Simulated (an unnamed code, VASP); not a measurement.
# TiC: VASP beside the unnamed code

One calculation is typed for both programs; each brings its own data sets. How far apart do they land? The cell is taken from a series of runs on this material, whose earlier steps may have relaxed, scaled, displaced or heated it; both programs get it as it stands.

Main program and level: unnamed code; plane waves, with VASP 6.6.1 beside it; PBEsol.

### Step 1. The structure

It takes space group R-3m (No. 166, trigonal). The conventional cell has a = 2.975 Å, b = 2.975 Å, c = 7.528 Å, α = 90.00°, β = 90.00°, γ = 120.00°. Nearest to C lie 6 Ti at 2.13 Å. Nearest to Ti lie 6 C at 2.13 Å. Farther neighbours are not listed.

### Step 2. The unnamed code: zone-centre phonons, PBEsol

The unnamed code runs on its PAW soft_1 files.

Second derivatives magnify differences that forces hide, and they need a tight electronic threshold.

Contents of input.yaml:

```yaml
crystal:
  lattice:
    - [0.0463978062, 2.1499122569, 2.1499122569]
    - [2.1499122569, 0.0463978062, 2.1499122569]
    - [2.1499122569, 2.1499122569, 0.0463978062]
  atoms:
    - { symbol: C, position: [0.5, 0.5, 0.5] }
    - { symbol: Ti, position: [0.0, 0.0, 0.0] }
kpoints:
  mp_grid: { grid: [16, 16, 16] }
hamiltonian:
  xc: pbesol
  pseudopotentials: { kind: paw, paw: { folder: soft_1 }, xc_functional: pbe }
scf:
  occupations: { method: methfessel_paxton, width: 0.2 }
output:
  eigenvalues: true
phonons:
  method: dfpt
```

Run with:

```console
$ dft run input.yaml --threads 4 --pin off --max-ram 10240MiB --backend cpu --events-out ev --progress --plain --runs-dir out
```

Numbers of over 12 decimals in the logs are rounded to 6 here.

The program printed:

```text
Engine: dft, x86_64-unknown-linux-gnu
Pseudopotentials: kind: paw
Pseudopotential: C, paw, valence charge 4, recommended cutoff 420 eV (normal), soft_1/C.paw
Pseudopotential: Ti, paw, valence charge 12, recommended cutoff 420 eV (normal), soft_1/Ti.paw
Functional definition: PBEsol
  exchange = pbesol_x
  correlation = pbesol_c
Crystal: 2 atoms, lattice volume = 19.231 Å³
Basis set: ecut = 420 eV, 357 PW (Γ), exchange–correlation on 48×48×48 points (8 copies of the dense FFT grid, shifted against one another)
Bands: 12, of which v1, the nominal top of the filled ones, is band 8 counted from 1 (7 counted from 0)
Symmetry: 12 space group operations
k-points: 1098 of 4096 (irreducible under 2 space group operations, time reversal used)
Non-local potential: C, projectors of the file, l = 0: 2, l = 1: 2, l = 2: 1
Non-local potential: Ti, projectors of the file, l = 0: 3, l = 1: 2, l = 2: 3, l = 3: 1
PAW form: soft (Blöchl's): semilocal exchange-correlation on the pseudo side does not see the compensation charge
PAW frozen core: C, regenerated for the run's functional, and the local potential with it (the file was generated under x = pbe(κ = 0.804, μ = 0.219515), c = pbe(β = 0.066725))
PAW frozen core: Ti, regenerated for the run's functional, and the local potential with it (the file was generated under x = pbe(κ = 0.804, μ = 0.219515), c = pbe(β = 0.066725))
PAW one-centre angular grid: C, 110 points (default); XC on 64 Gauss nodes
PAW one-centre angular grid: Ti, 590 points (default); XC on 64 Gauss nodes
Initial density: superposition of atomic densities (chi_scale 0.1, normalization cell, long waves kept (reshape's long-wave potential 0.00 eV rms))
Initial wavefunctions: pseudopotential atomic-orbital guess
Functional: x = pbesol(κ = 0.804, μ = 0.123457), c = pbesol(β = 0.046)
SCF iter   1: F=—  HF=-2723.399903 eV  |F-HF|=—  |Δ(HF+E_count)|=         —  Δρ=1.41e-1  dr2=4.88e0  ethr=3.10e-3  ⟨swp⟩=4.2  Hψ=63286  notcnv=0
preconditioner: auto → none  [metal: Δε(μ)=0.038 eV  Ē_g=20.527 eV  σ=0.200 eV  W_gap=0.16  n_scr=8 (ndim 8)  ℏωp=31.7 eV  f_vac=0.000  D(μ)=0.18/eV (n_scr^D=0)  sad-step TF]
SCF iter   2: F=—  HF=-2722.903899 eV  |F-HF|=—  |Δ(HF+E_count)|=   4.96e-1  S|Δr|=    0.00e0  Δρ=9.94e-2  dr2=2.47e0  ethr=3.10e-3  ⟨swp⟩=2.0  Hψ=26220  notcnv=0
SCF iter   3: F=—  HF=-2722.399092 eV  |F-HF|=—  |Δ(HF+E_count)|=   5.05e-1  S|Δr|=    0.00e0  Δρ=8.27e-3  dr2=7.21e-3  ethr=3.10e-3  ⟨swp⟩=2.7  Hψ=26270  notcnv=0
SCF iter   4: F=—  HF=-2722.396137 eV  |F-HF|=—  |Δ(HF+E_count)|=   2.96e-3  S|Δr|=    0.00e0  Δρ=1.38e-3  dr2=1.40e-4  ethr=4.51e-5  ⟨swp⟩=2.0  Hψ=31198  notcnv=0
SCF iter   5: F=—  HF=-2722.396320 eV  |F-HF|=—  |Δ(HF+E_count)|=   1.83e-4  S|Δr|=    0.00e0  Δρ=3.62e-4  dr2=1.64e-5  ethr=8.74e-7  ⟨swp⟩=2.0  Hψ=17575  notcnv=0
SCF iter   6: F=—  HF=-2722.396320 eV  |F-HF|=—  |Δ(HF+E_count)|=   5.52e-7  S|Δr|=    0.00e0  Δρ=2.26e-5  dr2=6.71e-8  ethr=1.03e-7  ⟨swp⟩=2.2  Hψ=20972  notcnv=0
SCF iter   7: F=—  HF=-2722.396321 eV  |F-HF|=—  |Δ(HF+E_count)|=   4.67e-7  S|Δr|=    0.00e0  Δρ=2.56e-6  dr2=9.59e-10  ethr=4.19e-10  ⟨swp⟩=2.9  Hψ=21523  notcnv=0
SCF iter   8: F=—  HF=-2722.396321 eV  |F-HF|=—  |Δ(HF+E_count)|=  2.50e-10  S|Δr|=    0.00e0  Δρ=5.88e-7  dr2=5.90e-11  ethr=5.99e-12  ⟨swp⟩=3.0  Hψ=22645  notcnv=0
SCF iter   9: F=-2722.396321 eV  HF=-2722.396321 eV  |F-HF|=1.82e-12  |Δ(HF+E_count)|=  2.27e-11  S|Δr|=    0.00e0  Δρ=9.80e-8  dr2=1.85e-12  ethr=1.00e-12  ⟨swp⟩=5.0  Hψ=47331  notcnv=0
the search or the solves at the SCF's close seem to have found levels that the self-consistency loop had missed (the run counts 1). By its estimate they hold under 1e-12 electrons; where the run keeps them, the occupations were computed again with them
SCF 1 converged in 9 iterations: F = -2722.396321 eV  dr2 = 1.85e-12
  greatest PAW one-centre occupation: 0.998 electrons in one spin orbital (limit 2), on the Ti atom at site 1 (counted from 0), in its partial waves of l = 0
DFPT response loops at Γ: preconditioner auto → Kerker (q_TF=auto, 2.646 Å⁻¹) (partly filled bands, converged f_vac=0.000); β = 1.00, the filter's whole step (`scf.mixing.beta` (0.50) is not read by the response loops under this deck's `scf.mixing.preconditioner`; to damp them name `kerker` or `kerker_dos`, under which they read `scf.mixing.beta`, and type it under 1.00, their step now; both keys bind the ground state too); Broyden in place of MSR1
SCF converged after 9 iterations
Stability not checked: this state was not tested for a lower state beside it, because cold or Methfessel-Paxton smearing, or corrected tetrahedra, fill the levels in a way that the test cannot read (fill_not_monotonic; see scf.lower_state_search)
Free energy (F): -2722.396321 eV
Harris-Foulkes:  -2722.396321 eV  (|F-HF|=1.82e-12)
Internal energy: -2722.396624 eV  (E = F + TS)
E sigma→0 (E₀):  -2722.396397 eV
Entropy (-TS):   0.000304 eV (0.152 meV/atom)
Fermi energy:    15.480242 eV
--- Per-component energies (eV) ---
  E_band       = -96.753385
  E_kinetic    = 368.981212
  E_local      = -796.603465  (includes V_loc(G=0)·N_el)
  E_nonlocal   = 84.847648
  E_hartree    = 315.979440
  E_xc         = -164.283372
  E_vxc        = -205.918479  (∫ρ·V_xc dr)
  E_paw        = -1112.493455  (= ΣΔE_a)
  E_vpaw       = -180.019160  (= ΣTr[D̂ρ^β])
  E_aug_tail   = -0.000066  (compensation charges beyond the density's cutoff)
  E_ewald      = -1418.985050
  E_core_change = 0.160485  (= ΣΔE_core)
  E_smearing   = 0.000304  (= −TS)
  E_closure    = -0.000000  (closes the sum)
  Σ components = -2722.396321   (vs F -2722.396321, Δ=0.00e0)
--- Band table (eV; the first three rows and the last of 1098) ---
  k-point 0: bands = [... 4 lower, 2.8513, 15.9306, 16.2617, 16.2617, 17.0580, 17.3423, 17.3423, 17.3502]
  k-point 1: bands = [... 4 lower, 2.9481, 15.7274, 15.8124, 16.0955, 16.4577, 16.5729, 17.5493, 18.3242]
  k-point 2: bands = [... 4 lower, 3.2320, 14.8636, 14.9987, 15.2742, 16.4868, 16.6743, 17.8878, 19.4774]
  k-point 1097: bands = [... 4 lower, 6.4644, 9.3416, 12.5951, 12.5951, 18.5391, 18.5391, 19.7553, 24.1201]
--- Phonons (Γ-DFPT): 2 representative perturbations + reference, on 1098 of 4096 k-points (Σ response iterations 6) ---
  k mesh reduced under 2 symmetry operations, with k and −k counted as one. Each operation leaves every solved perturbation unchanged. A smaller set is not used because it would not reduce the number of displacements times k-points to solve
  ASR residual: 4.569e-5 → 0.000e0 eV/Å²; symmetrization residual: 7.619e-7 eV/Å²
  ASR residual per site (eV/Å²): 2.80e-5 4.57e-5
  Γ frequencies (cm⁻¹): 0.00 0.00 0.00 557.20 557.20 600.05
  non-analytic LO–TO correction: not included (Born effective charges unavailable; polar crystals: no LO–TO splitting at Γ)
```

Wall time 7 s (4 threads of AMD EPYC 9R45 (Zen 5), shared host); peak memory 1.2 GiB.

(Continued in part 2 of 2.)

[Lines on the potential files, build, host, timing and source positions are cut from VASP's logs without a mark.]

[Logs are printed without paths, hosts, clocks, repeated set-up lines and the standing remarks that a program may print on its own settings, such as how far it seeks lower states.]

[Hosts, paths, dates, database ids (printed as entryN), source tags and the programs' standing remarks are cut or masked in the printed files.]

[VASP runs that did not converge can be left out without a line of their own.]
